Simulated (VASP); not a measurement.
# HRu4C in VASP: single point with PBEsol

Aim: the single point of HRu4C with PBEsol.

All numbers are computed with VASP 6.6.1; they aren't measurements. Logs are shortened: lines on timing, memory, paths and dates and some standing lists are left out, and cuts for length are marked.

### 1 The cell of the first run

The cell holds a slab with vacuum, 6 atoms: a = 2.690 Å, b = 2.690 Å, c = 26.478 Å, α = 90.00°, β = 90.00°, γ = 120.00°.

### 2 Single point, PBEsol

File INCAR:

```
SYSTEM = HRu4C
ALGO     = Normal         ! electronic algorithm
DIPOL    = 0.5 0.5 0.507
EDIFF    = 1E-7           ! SCF threshold, eV
ENCUT    = 520            ! plane-wave cutoff, eV
GGA      = PS             ! functional
IDIPOL   = 3            
ISIF     = 2              ! what is computed and relaxed
ISMEAR   = 0              ! smearing method
LASPH    = .True.         ! aspherical terms in the spheres
LCHARG   = .False.        ! write CHGCAR
LDIPOL   = .True.       
LREAL    = .False.        ! projectors in reciprocal space
LWAVE    = .False.        ! write WAVECAR
NBANDS   = 40             ! bands
NELM     = 100            ! most SCF steps
PREC     = Accurate       ! precision mode
SIGMA    = 0.1            ! smearing width, eV
```

File KPOINTS:

```
k-points
0
Gamma
  12 12 1
  0 0 0
```

File POSCAR:

```
HRu4C
1.0
    2.6895239995      0.0000000000      0.0000000000
   -1.3447619997      2.3291961076      0.0000000000
    0.0000000000      0.0000000000     26.4778814273
Ru C H
4 1 1
Direct
    0.6666666667      0.3333333333      0.3210226627
    0.3333333333      0.6666666667      0.4013146031
    0.6666666667      0.3333333333      0.4797566700
    0.3333333333      0.6666666667      0.5680682223
    0.0000000000      0.0000000000      0.6155529296
    0.0000000000      0.0000000000      0.6571271822
```

Potentials or basis: VASP PAW PBE potentials, release 64 (Ru_pv, C, H).

Started as:

```sh
cat potpaw_PBE.64/Ru_pv/POTCAR potpaw_PBE.64/C/POTCAR potpaw_PBE.64/H/POTCAR > POTCAR
mpirun -np 1 vasp_std > vasp.out
```

OUTCAR:

```text
SYSTEM = HRu4C
   EDIFF = 1E-7
   ENCUT = 520
   GGA = PS
   ISIF = 2
   ISMEAR = 0
   LASPH = .True.
   LREAL = .False.
   NELM = 100
   PREC = Accurate

 ion  position               nearest neighbor table
   1  0.667  0.333  0.321-   2 2.63   2 2.63   2 2.63
   2  0.333  0.667  0.401-   3 2.59   3 2.59   3 2.59   1 2.63   1 2.63   1 2.63
   3  0.667  0.333  0.480-   2 2.59   2 2.59   2 2.59   4 2.81   4 2.81   4 2.81
   4  0.333  0.667  0.568-   5 2.00   5 2.00   5 2.00   3 2.81   3 2.81   3 2.81
   5  0.000  0.000  0.616-   6 1.10   4 2.00   4 2.00   4 2.00
   6  0.000  0.000  0.657-   5 1.10

  LATTYP: Found a hexagonal cell.
 ALAT       =     2.6895239995
 C/A-ratio  =     9.8448206568

  Lattice vectors:

 A1 = (   2.6895239995,   0.0000000000,   0.0000000000)
 A2 = (  -1.3447619997,   2.3291961076,   0.0000000000)
 A3 = (   0.0000000000,   0.0000000000,  26.4778814273)

Analysis of symmetry for initial positions (statically):
=====================================================================
 Subroutine PRICEL returns:
 Original cell was already a primitive cell.

 Routine SETGRP: Setting up the symmetry group for a
 hexagonal supercell.

 Subroutine GETGRP returns: Found  6 space group operations
 (whereof  6 operations were pure point group operations)
 out of a pool of 24 trial point group operations.

The static configuration has the point symmetry C_3v.

Analysis of symmetry for dynamics (positions and initial velocities):
=====================================================================
 Subroutine PRICEL returns:
 Original cell was already a primitive cell.

 Routine SETGRP: Setting up the symmetry group for a
 hexagonal supercell.

 Subroutine GETGRP returns: Found  6 space group operations
 (whereof  6 operations were pure point group operations)
 out of a pool of 24 trial point group operations.

The dynamic configuration has the point symmetry C_3v.

 Subroutine INISYM returns: Found  6 space group operations
 (whereof  6 operations are pure point group operations),
 and found     1 'primitive' translations

----------------------------------------------------------------------------------------

                                     Primitive cell

  volume of cell :     165.8688

  direct lattice vectors                    reciprocal lattice vectors
     2.689523999  0.000000000  0.000000000     0.371813005  0.214666338  0.000000000
    -1.344762000  2.329196108  0.000000000     0.000000000  0.429332677  0.000000000
     0.000000000  0.000000000 26.477881427     0.000000000  0.000000000  0.037767372

  length of vectors
     2.689523999  2.689523999 26.477881427     0.429332677  0.429332677  0.037767372

  position of ions in fractional coordinates (direct lattice)
     0.666666667  0.333333333  0.321022663
     0.333333333  0.666666667  0.401314603
     0.666666667  0.333333333  0.479756670
     0.333333333  0.666666667  0.568068222
     0.000000000  0.000000000  0.615552930
     0.000000000  0.000000000  0.657127182

  ion indices of the primitive-cell ions
   primitive index   ion index
                 1           1
                 2           2
                 3           3
                 4           4
                 5           5
                 6           6

----------------------------------------------------------------------------------------

 KPOINTS: k-points

Automatic generation of k-mesh.
 Grid dimensions read from file:
 generate k-points for:   12   12    1

 Generating k-lattice:

  Cartesian coordinates                     Fractional coordinates (reciprocal lattice)
     0.030984417  0.017888862  0.000000000     0.083333333  0.000000000  0.000000000
     0.000000000  0.035777723  0.000000000     0.000000000  0.083333333  0.000000000
     0.000000000  0.000000000  0.037767372     0.000000000  0.000000000  1.000000000

  Length of vectors
     0.035777723  0.035777723  0.037767372

  Shift w.r.t. Gamma in fractional coordinates (k-lattice)
     0.000000000  0.000000000  0.000000000

 Subroutine IBZKPT returns following result:
 ===========================================

 Found     19 irreducible k-points:

 Following reciprocal coordinates:
            Coordinates               Weight
  0.000000  0.000000  0.000000      1.000000
  0.083333  0.000000  0.000000      6.000000
  0.166667  0.000000  0.000000      6.000000
  0.250000 -0.000000  0.000000      6.000000
  0.333333  0.000000  0.000000      6.000000
  0.416667 -0.000000  0.000000      6.000000
[... 11 lines left out ...]
  0.333333  0.250000  0.000000     12.000000
  0.333333  0.333333  0.000000      2.000000
   k-points           NKPTS =     19   k-points in BZ     NKDIM =     19   number of bands    NBANDS=     40
   number of dos      NEDOS =    301   number of ions     NIONS =      6
   total plane-waves  NPLWV =  80000
   dimension x,y,z NGX =    20 NGY =   20 NGZ =  200
   dimension x,y,z NGXF=    40 NGYF=   40 NGZF=  400
   ions per type =               4   1   1
   NGX,Y,Z   is equivalent  to a cutoff of  12.36, 12.36, 12.56 a.u.
   NGXF,Y,Z  is equivalent  to a cutoff of  24.72, 24.72, 25.11 a.u.
 SYSTEM =  HRu4C
   PREC   = accura    normal or accurate (medium, high low for compatibility)
   ISTART =      0    job   : 0-new  1-cont  2-samecut
   ICHARG =      2    charge: 1-file 2-atom 10-const
   ISPIN  =      1    spin polarized calculation?
   LNONCOLLINEAR =      F non collinear calculations
   LSORBIT =      F    spin-orbit coupling
   LASPH  =      T    aspherical Exc in radial PAW
   ENCUT  =  520.0 eV  38.22 Ry    6.18 a.u.   5.00  5.00 49.23*2*pi/ulx,y,z
   NELM   =    100;   NELMIN=  2; NELMDL= -5     # of ELM steps
   EDIFF  = 0.1E-06   stopping-criterion for ELM
   LREAL  =      F    real-space projection
   EDIFFG = 0.1E-05   stopping-criterion for IOM
   NSW    =      0    number of steps for IOM
   IBRION =     -1    ionic relax: 0-MD 1-quasi-New 2-CG
   NFREE  =      0    steps in history (QN), initial steepest desc. (CG)
   ISIF   =      2    stress and relaxation
   ISYM   =      2    0-nonsym 1-usesym 2-fastsym
   POTIM  = 0.5000    time-step for ionic-motion
   TEBEG  =    0.0;   TEEND  =   0.0 temperature during run
   PSTRESS=    0.0 pullay stress
   NELECT =      61.0000    total number of electrons
   NUPDOWN=      -1.0000    fix difference up-down
   EMIN   =  10.00;   EMAX   =-10.00  energy-range for DOS
   EFERMI =   0.00;   METHOD = LEGACY
   ISMEAR =     0;   SIGMA  =   0.10  broadening in eV -4-tet -1-fermi 0-gaus
   EFERMI_NEDOS =   21; number of points for ismear=-14 and -15
   IALGO  =     38    algorithm
   IMIX   =      4    mixing-type and parameters
     AMIX     =   0.40;   BMIX     =  1.00
     AMIX_MAG =   1.60;   BMIX_MAG =  1.00
  volume/ion in A,a.u.               =      27.64       186.56
  Fermi-wavevector in a.u.,A,eV,Ry     =   1.172906  2.216471 18.717650  1.375708
  Thomas-Fermi vector in A             =   2.309327
   LORBIT       =      0    0 simple, 1 ext, 2 COOP (PROOUT), +10 PAW based schemes
   GGA     = PS    functional components
   LHFCALC =     F    Hartree Fock is set to
   AEXX    =    0.0000 exact exchange contribution
   IVDW    =     0    specifies the selected vdW correction
   LEPSILON=     F    determine dielectric tensor
   LRPA    =     F    only Hartree local field effects (RPA)
 non-spin polarized calculation
 Gauss-broadening in eV      SIGMA  =   0.10
  energy-cutoff  :      520.00
  volume of cell :      165.87
 maximum number of plane-waves:      4519
 NGX is ok and might be reduce to    20
   NGX =  9   NGY =  9   NGZ = 99

 dipolmoment           0.000000      0.000000      0.527256 electrons x Angstroem

 number of electron      61.0000008 magnetization

 dipolmoment           0.000000      0.000000     -0.064455 electrons x Angstroem

 Free energy of the ion-electron system (eV)
  ---------------------------------------------------
  ext. energy  EPLUGINS =         0.00000000
  ---------------------------------------------------
  free energy    TOTEN  =       -51.40453508 eV

  energy without entropy =      -51.38997834  energy(sigma->0) =      -51.39725671

 E-fermi :   1.9990     XC(G=0):  -6.0335

 val. band max:        1.9953059601   @ k =   0.2500   0.1667   0.0000
 cond. band min:       2.0816083022   @ k =   0.1667   0.0833   0.0000
 fundamental gap:      0.0863023421
 Fermi energy:         1.9989683847

 k-point     1 :       0.0000    0.0000    0.0000
  band No.  band energies     occupation
      1     -41.7126      2.00000
      2     -41.3194      2.00000
      3     -40.9703      2.00000
      4     -40.9703      2.00000
      5     -40.9357      2.00000
      6     -40.9290      2.00000
[... 32 lines left out ...]
     39       4.7196      0.00000
     40       5.8190      0.00000

 k-point     2 :       0.0833    0.0000    0.0000
  band No.  band energies     occupation
      1     -41.6948      2.00000
      2     -41.3130      2.00000
      3     -41.0382      2.00000
      4     -41.0185      2.00000
      5     -40.9839      2.00000
      6     -40.9432      2.00000
[... 32 lines left out ...]
     39       4.8536      0.00000
     40       5.9667      0.00000

 k-point     3 :       0.1667    0.0000    0.0000
  band No.  band energies     occupation
      1     -41.6473      2.00000
      2     -41.3069      2.00000
      3     -41.1980      2.00000
      4     -41.1636      2.00000
      5     -41.0210      2.00000
      6     -40.9818      2.00000
[... 32 lines left out ...]
     39       5.7042      0.00000
     40       6.3482      0.00000

 k-point     4 :       0.2500   -0.0000    0.0000
  band No.  band energies     occupation
      1     -41.5915      2.00000
      2     -41.4192      2.00000
      3     -41.3951      2.00000
      4     -41.2456      2.00000
      5     -41.0714      2.00000
      6     -41.0339      2.00000
[... 32 lines left out ...]
     39       6.6450      0.00000
     40       6.7736      0.00000
[... 557 lines left out ...]
     39       8.5101      0.00000
     40       9.2614      0.00000

 k-point    18 :       0.3333    0.2500    0.0000
  band No.  band energies     occupation
      1     -41.6773      2.00000
      2     -41.6449      2.00000
      3     -41.5068      2.00000
      4     -41.4244      2.00000
      5     -41.4133      2.00000
      6     -41.1924      2.00000
[... 32 lines left out ...]
     39       9.4327      0.00000
     40      10.2820      0.00000

 k-point    19 :       0.3333    0.3333    0.0000
  band No.  band energies     occupation
      1     -41.6000      2.00000
      2     -41.5815      2.00000
      3     -41.5330      2.00000
      4     -41.5165      2.00000
      5     -41.4816      2.00000
      6     -41.1626      2.00000
[... 32 lines left out ...]
     39       9.8851      0.00000
     40      10.3675      0.00000

------------------------ aborting loop because EDIFF is reached ----------------------------------------

 vacuum level on the upper side and lower side of the slab       (xc-potential included)        -1.069         0.784

  FORCE on cell =-STRESS in cart. coord.  units (eV):
  Direction    XX          YY          ZZ          XY          YZ          ZX
  --------------------------------------------------------------------------------------
  -------------------------------------------------------------------------------------
  Total       -1.0509218     -1.0509218     -1.8896596     -0.0000000      0.0000000     -0.0000000
  in kB      -10.1511739    -10.1511739    -18.2527980     -0.0000000      0.0000000     -0.0000000
  external PRESSURE =     -12.8517152 kB  Pullay stress =       0.0000000 kB

 VOLUME and BASIS-vectors are now :
 -----------------------------------------------------------------------------
  energy-cutoff  :      520.00
  volume of cell :      165.87
      direct lattice vectors                 reciprocal lattice vectors
     2.689523999  0.000000000  0.000000000     0.371813005  0.214666338  0.000000000
    -1.344762000  2.329196108  0.000000000     0.000000000  0.429332677  0.000000000
     0.000000000  0.000000000 26.477881427     0.000000000  0.000000000  0.037767372

 POSITION                                       TOTAL-FORCE (eV/Angst)
 -----------------------------------------------------------------------------------
      1.34476      0.77640      8.50000         0.000000     -0.000000      0.904290
     -0.00000      1.55280     10.62596         0.000000      0.000000     -0.917927
      1.34476      0.77640     12.70294        -0.000000      0.000000      0.015696
     -0.00000      1.55280     15.04124         0.000000     -0.000000     -0.037312
      0.00000      0.00000     16.29854        -0.000000      0.000000      0.001854
      0.00000      0.00000     17.39934         0.000000      0.000000      0.033399
 -----------------------------------------------------------------------------------
    total drift:                               -0.000000     -0.000000      0.000427

  FREE ENERGIE OF THE ION-ELECTRON SYSTEM (eV)
  ---------------------------------------------------
  free  energy   TOTEN  =       -51.4045350816 eV

  energy  without entropy=      -51.3899783436  energy(sigma->0) =      -51.39725671

 vacuum level on the upper side and lower side of the slab         5.307         7.169
```

Wall time 9.1 min (1 thread of Intel Xeon 6975P-C (Granite Rapids), shared host); peak memory 0.32 GiB.

What came out:

```yaml
Free_energy: -51.4045 eV
Largest_force: 0.918 eV/Å
Band_gap_on_the_k_mesh: zero (an odd number of electrons rules out a gap without spin polarisation)
```

Forces on the atoms (eV/Å):
```
Ru   0.000  0.000  0.904
Ru   0.000  0.000 -0.918
Ru   0.000  0.000  0.016
Ru   0.000  0.000 -0.037
C    0.000  0.000  0.002
H    0.000  0.000  0.033
```

Caveat: the PAW data sets were made with another functional, which shifts forces and pressure a little.

The gap in the log of VASP goes by the Fermi energy; the results here count the filled bands.